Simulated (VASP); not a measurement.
# Lattice of HgPd (Potarite) across functionals and dispersion corrections

How close do the usual functionals, with and without dispersion, come to the cell of HgPd (Potarite)? The levels: PBEsol, LDA, PBE, r2SCAN and PBEsol + D3(BJ). LASPH is on for some levels and off for others; the table marks which. The start is a cell from a database of measured crystal structures.

Calculated with VASP 6.6.1; PBEsol; plane waves and PAW (Hg, Pd), in the first sound run; inputs show where later runs differ.

## (1) Starting point

Before any relaxation, the start is as follows. Symmetry: P4/mmm, No. 123, tetragonal system. The conventional cell has a = 3.026 Å, b = 3.026 Å, c = 3.702 Å, α = 90.00°, β = 90.00°, γ = 90.00°. Nearest to Hg lie 8 Pd at 2.83 Å and 4 Hg at 3.03 Å. Nearest to Pd lie 8 Hg at 2.83 Å and 4 Pd at 3.03 Å. Farther neighbours are not listed.

## (2) Relaxation with PBEsol

Properties are meant for the cell that this level of theory prefers, so cell and atoms are relaxed first (ISIF = 3) until forces and stress are small; EDIFFG sets the threshold. PBEsol restores the gradient expansion of exchange and is tuned for the cells of solids.

INCAR

```
SYSTEM = HgPd
PREC = Accurate
ENCUT = 520
EDIFF = 1E-06
NELM = 100
ISMEAR = -1
SIGMA = 0.05
LREAL = .FALSE.
ALGO = Normal
GGA = PS
NBANDS = 17
LORBIT = 11
LWAVE = .FALSE.
LCHARG = .FALSE.
KPAR = 2
IBRION = 2
NSW = 60
ISIF = 3
EDIFFG = -0.01
```

POSCAR

```
HgPd
1.0
    3.0260000000      0.0000000000      0.0000000000
    0.0000000000      3.0260000000      0.0000000000
    0.0000000000      0.0000000000      3.7020000000
Hg Pd
1 1
Direct
    0.0000000000      0.0000000000      0.0000000000
    0.5000000000      0.5000000000      0.5000000000
```

KPOINTS

```
Automatic mesh
0
Gamma
6 6 5
0 0 0
```

The projector-augmented-wave data sets are Hg and Pd (PBE family, release 64).

The run is started by

```console
> mpirun -np 2 vasp_std
```

Log:

```text
[banner, memory and clock lines left out]
running    2 mpi-ranks, on    1 nodes
 distrk:  each k-point on    1 cores,    2 groups
 distr:  one band on    1 cores,    1 groups

 POSCAR found type information on POSCAR HgPd
 POSCAR found :  2 types and       2 ions
|                                                                             |
|               ----> ADVICE to this user running VASP <----                  |
|                                                                             |
|     You enforced a specific xc type in the INCAR file but a different       |
|     [... a line on the potential file left out ...]
|     I HOPE YOU KNOW WHAT YOU ARE DOING!                                     |
|                                                                             |

 LDA part: xc-table for (Slater+PW92), standard interpolation
 POSCAR, INCAR and KPOINTS ok, starting setup
 FFT: planning ... GRIDC
 FFT: planning ... GRID_SOFT
 FFT: planning ... GRID
 WAVECAR not read
 entering main loop
       N       E                     dE             d eps       ncg     rms          rms(c)
DAV:   1     0.151481197123E+03    0.15148E+03   -0.12128E+04  1020   0.130E+03
DAV:   2    -0.453535020496E+01   -0.15602E+03   -0.14821E+03  1040   0.313E+02
DAV:   3    -0.736144894725E+01   -0.28261E+01   -0.28185E+01  1209   0.484E+01
DAV:   4    -0.737232383155E+01   -0.10875E-01   -0.10874E-01  1258   0.262E+00
DAV:   5    -0.737244839838E+01   -0.12457E-03   -0.12457E-03  1248   0.319E-01    0.981E+00
DAV:   6    -0.702542899606E+01    0.34702E+00   -0.62525E-01  1204   0.130E+01    0.735E+00
DAV:   7    -0.698833142620E+01    0.37098E-01   -0.20526E-01  1093   0.426E+00    0.286E+00
DAV:   8    -0.697931561403E+01    0.90158E-02   -0.39037E-02  1200   0.228E+00    0.126E+00
DAV:   9    -0.697751280595E+01    0.18028E-02   -0.83097E-03  1174   0.134E+00    0.155E-01
DAV:  10    -0.697749740228E+01    0.15404E-04   -0.22524E-04  1266   0.134E-01    0.571E-02
DAV:  11    -0.697749871692E+01   -0.13146E-05   -0.33176E-05  1128   0.570E-02    0.523E-03
DAV:  12    -0.697749833498E+01    0.38194E-06   -0.19967E-06   878   0.211E-02
   1 F= -.69774983E+01 E0= -.69748518E+01  d E =-.697750E+01
 curvature:   0.00 expect dE= 0.000E+00 dE for cont linesearch  0.000E+00
 trial: gam= 0.00000 g(F)=  0.000E+00 g(S)=  0.165E-02 ort = 0.000E+00 (trialstep = 0.100E+01)
 search vector abs. value=  0.165E-02
 bond charge predicted
       N       E                     dE             d eps       ncg     rms          rms(c)
DAV:   1    -0.700900258897E+01   -0.31504E-01   -0.52307E-01  1055   0.827E+00    0.118E+00
DAV:   2    -0.698060962080E+01    0.28393E-01   -0.10478E-01  1049   0.330E+00    0.391E-01
DAV:   3    -0.697778524380E+01    0.28244E-02   -0.10007E-02  1139   0.140E+00    0.433E-01
DAV:   4    -0.697744238949E+01    0.34285E-03   -0.84026E-04  1095   0.275E-01    0.250E-01
DAV:   5    -0.697733619964E+01    0.10619E-03   -0.89432E-05  1159   0.760E-02    0.471E-02
DAV:   6    -0.697733185665E+01    0.43430E-05   -0.14138E-05  1203   0.380E-02    0.483E-03
DAV:   7    -0.697733207534E+01   -0.21869E-06   -0.53460E-07   601   0.765E-03
   2 F= -.69773321E+01 E0= -.69746053E+01  d E =0.166260E-03
[...]
3 F= -.69778780E+01 E0= -.69751975E+01  d E =-.379650E-03
[...]
4 F= -.69778779E+01 E0= -.69751977E+01  d E =-.379517E-03
[...]
5 F= -.69778775E+01 E0= -.69751981E+01  d E =-.379141E-03
 curvature:  -0.31 expect dE=-0.728E-05 dE for cont linesearch -0.137E-06
 ZBRENT: accuracy reached
 trial: gam=-0.00213 g(F)=  0.637E-64 g(S)=  0.236E-04 ort = 0.271E-04 (trialstep = 0.887E+00)
 search vector abs. value=  0.235E-04
 bond charge predicted
       N       E                     dE             d eps       ncg     rms          rms(c)
DAV:   1    -0.697794035385E+01   -0.62774E-04   -0.31418E-03  1057   0.441E-01    0.365E-02
DAV:   2    -0.697791038201E+01    0.29972E-04   -0.14828E-05  1126   0.428E-02    0.197E-02
DAV:   3    -0.697789730914E+01    0.13073E-04   -0.16539E-05  1078   0.357E-02    0.521E-03
DAV:   4    -0.697789738750E+01   -0.78364E-07   -0.11258E-06   615   0.108E-02
   6 F= -.69778974E+01 E0= -.69752374E+01  d E =-.199113E-04
 ZBRENT: can't locate minimum, use default step
 trial-energy change:   -0.000020  1 .order   -0.000020   -0.000021   -0.000019
 step:   3.5494(harm=  8.6531)  dis= 0.00000  next Energy=    -6.977979 (dE=-0.102E-03)
 reached required accuracy - stopping structural energy minimisation
```

The job ended after 41 s (2 MPI ranks of AMD EPYC 7R43, shared host; peak memory 0.25 GiB; 80 s of CPU time).

Lines that name or quote the potential files are left out of all logs, and their timing lines are given in words.

Parts of OUTCAR (step 2):

```text
ion  position               nearest neighbor table
   1  0.000  0.000  0.000-   2 2.83   2 2.83   2 2.83   2 2.83   2 2.83   2 2.83   2 2.83   2 2.83

  LATTYP: Found a simple tetragonal cell.
 ALAT       =     3.0260000000
 C/A-ratio  =     1.2233972241

 Subroutine GETGRP returns: Found 16 space group operations
 (whereof 16 operations were pure point group operations)

The static configuration has the point symmetry D_4h.

 Found     30 irreducible k-points:

   k-points           NKPTS =     30   k-points in BZ     NKDIM =     30   number of bands    NBANDS=     17

   dimension x,y,z NGX =    24 NGY =   24 NGZ =   28
   dimension x,y,z NGXF=    48 NGYF=   48 NGZF=   56

   ENCUT  =  520.0 eV  38.22 Ry    6.18 a.u.   5.63  5.63  6.88*2*pi/ulx,y,z

   NELECT =      22.0000    total number of electrons

 k-points in reciprocal lattice and weights: Automatic mesh
   0.00000000  0.00000000  0.00000000       0.006
   0.16666667  0.00000000  0.00000000       0.022
   0.33333333  0.00000000  0.00000000       0.022
   0.50000000  0.00000000  0.00000000       0.011
   0.16666667  0.16666667  0.00000000       0.022
   0.33333333  0.16666667  0.00000000       0.044
   0.50000000  0.16666667  0.00000000       0.022
   0.33333333  0.33333333  0.00000000       0.022
   0.50000000  0.33333333  0.00000000       0.022
[...]
0.50000000  0.33333333  0.40000000       0.044
   0.50000000  0.50000000  0.40000000       0.011

 average (electrostatic) potential at core
       1 -36.7763       2 -73.5165

 E-fermi :   6.8476

 k-point     1 :       0.0000    0.0000    0.0000
  band No.  band energies     occupation
    ...
      7       3.3676      2.00000
      8       4.0014      2.00000
      9       5.2082      2.00000
     10       5.2082      2.00000
     11       5.3390      2.00000
     12       9.3583      0.00000
     13      14.8609      0.00000
     14      14.8609      0.00000
     15      15.1217      0.00000
     16      21.5909      0.00000
    ...

 k-point     2 :       0.1667    0.0000    0.0000
  band No.  band energies     occupation
    ...
      7       3.4685      2.00000
      8       4.0362      2.00000
      9       4.4884      2.00000
     10       5.0266      2.00000
     11       5.1023      2.00000
     12      10.7824      0.00000
     13      11.7902      0.00000
     14      15.7036      0.00000
     15      15.9163      0.00000
     16      22.1876      0.00000
    ...

 k-point     3 :       0.3333    0.0000    0.0000
  band No.  band energies     occupation
    ...
      7       3.3602      2.00000
      8       3.5798      2.00000
      9       4.1674      2.00000
     10       4.4961      2.00000
     11       4.8798      2.00000
     12       8.2290      0.00000
     13      13.7273      0.00000
     14      15.9053      0.00000
     15      18.5924      0.00000
     16      20.0756      0.00000
    ...

  Total        0.0149070      0.0149070     -0.0195910      0.0000000      0.0000000      0.0000000
  in kB        0.7012619      0.7012619     -0.9216094      0.0000000      0.0000000      0.0000000
  external PRESSURE =       0.1603048 kB  Pullay stress =       0.0000000 kB

  energy-cutoff  :      520.00
  volume of cell :       34.06
      direct lattice vectors                 reciprocal lattice vectors
     3.032044376 -0.000000000 -0.000000000     0.329810476  0.000000000  0.000000000
     0.000000000  3.032044376 -0.000000000     0.000000000  0.329810476  0.000000000
     0.000000000 -0.000000000  3.704660298     0.000000000  0.000000000  0.269930282

 POSITION                                       TOTAL-FORCE (eV/Angst)
 -----------------------------------------------------------------------------------
      0.00000      3.03204      3.70466         0.000000     -0.000000      0.000000
      1.51602      1.51602      1.85233         0.000000      0.000000      0.000000
 -----------------------------------------------------------------------------------
    total drift:                                0.000000      0.000000     -0.000000

  FREE ENERGIE OF THE ION-ELECTRON SYSTEM (eV)
  ---------------------------------------------------
  free  energy   TOTEN  =        -6.9778973875 eV

  energy  without entropy=       -6.9725774071  energy(sigma->0) =       -6.97523740

 reached required accuracy - stopping structural energy minimisation

 total charge
# of ion       s       p       d       tot
------------------------------------------
    1        0.750   0.480   9.325  10.555
    2        0.384   0.392   8.610   9.386
--------------------------------------------------
tot          1.135   0.872  17.936  19.942

[... 3 further parts left out ...]
```

CONTCAR:

```
HgPd
   1.00000000000000
     3.0320443761257265   -0.0000000000000000   -0.0000000000000000
     0.0000000000000000    3.0320443761257265   -0.0000000000000000
     0.0000000000000000   -0.0000000000000000    3.7046602976080050
  Hg              Pd
     1     1
Direct
     0.0000000000000000    1.0000000000000000    1.0000000000000000
     0.5000000000000000    0.5000000000000000    0.5000000000000000
```

The k-mesh is coarse for a metal. The PAW data sets were made with PBE, which is usual practice but a small mismatch for other functionals. The run keeps the 16 symmetry operations of its start, so it cannot find a distortion of lower symmetry.

Step by step:

| step | energy less that of the first step (eV) | largest force (eV/Å) | pressure (GPa) | volume (Å³) |
| --- | --- | --- | --- | --- |
| 1 | 0.0000 | 0.0000 | 0.71 | 33.90 |
| 2 | 0.0002 | 0.0000 | -0.87 | 34.27 |
| 3 | -0.0004 | 0.0000 | -0.03 | 34.07 |
| 4 | -0.0004 | 0.0000 | -0.02 | 34.06 |
| 5 | -0.0004 | 0.0000 | 0.00 | 34.06 |
| 6 | -0.0004 | 0.0000 | 0.02 | 34.06 |

| conventional cell, symmetrised | before | after | change |
| --- | --- | --- | --- |
| a (Å) | 3.026 | 3.032 | +0.2 % |
| b (Å) | 3.026 | 3.032 | +0.2 % |
| c (Å) | 3.702 | 3.705 | +0.1 % |
| volume (Å³/atom) | 16.95 | 17.03 | +0.5 % |

The relaxed structure:

```cif
data_structure
_symmetry_space_group_name_H-M 'P 1'
_symmetry_Int_Tables_number 1
_cell_length_a 3.0320
_cell_length_b 3.0320
_cell_length_c 3.7047
_cell_angle_alpha 90.000
_cell_angle_beta 90.000
_cell_angle_gamma 90.000
_cell_volume 34.06
loop_
_atom_site_label
_atom_site_type_symbol
_atom_site_fract_x
_atom_site_fract_y
_atom_site_fract_z
_atom_site_occupancy
Hg1 Hg 0.00000 0.00000 0.00000 1
Pd2 Pd 0.50000 0.50000 0.50000 1
```

Numbers from this step:

* electrons: 22
* bands: 17
* irreducible k-points: 30
* symmetry operations: 16
* free energy (TOTEN): -6.978 eV
* energy at zero smearing: -6.975 eV
* Fermi energy: 6.848 eV
* pressure: 0.01603 GPa
* metallic: yes
* SCF cycles over all ionic steps: 35

It ends with forces that vanish by symmetry and a pressure of 0.02 GPa. The volume lies +0.5 % from that of the database's start. The conventional cell has a = 3.032 and c = 3.705 Å.

[end of part 1 of 3]

[Lines on the potential files, build, host, timing and source positions are cut from VASP's logs without a mark.]

[Logs are printed without paths, hosts, clocks, repeated set-up lines and the standing remarks that a program may print on its own settings, such as how far it seeks lower states.]

[Hosts, paths, dates, database ids (printed as entryN), source tags and the programs' standing remarks are cut or masked in the printed files.]

[A measured line is paired with the nearest computed mode of its activity, which favours agreement.]

[In band tables of VASP the shares of atoms and orbitals are scaled to a sum of 1 inside the atoms' spheres.]
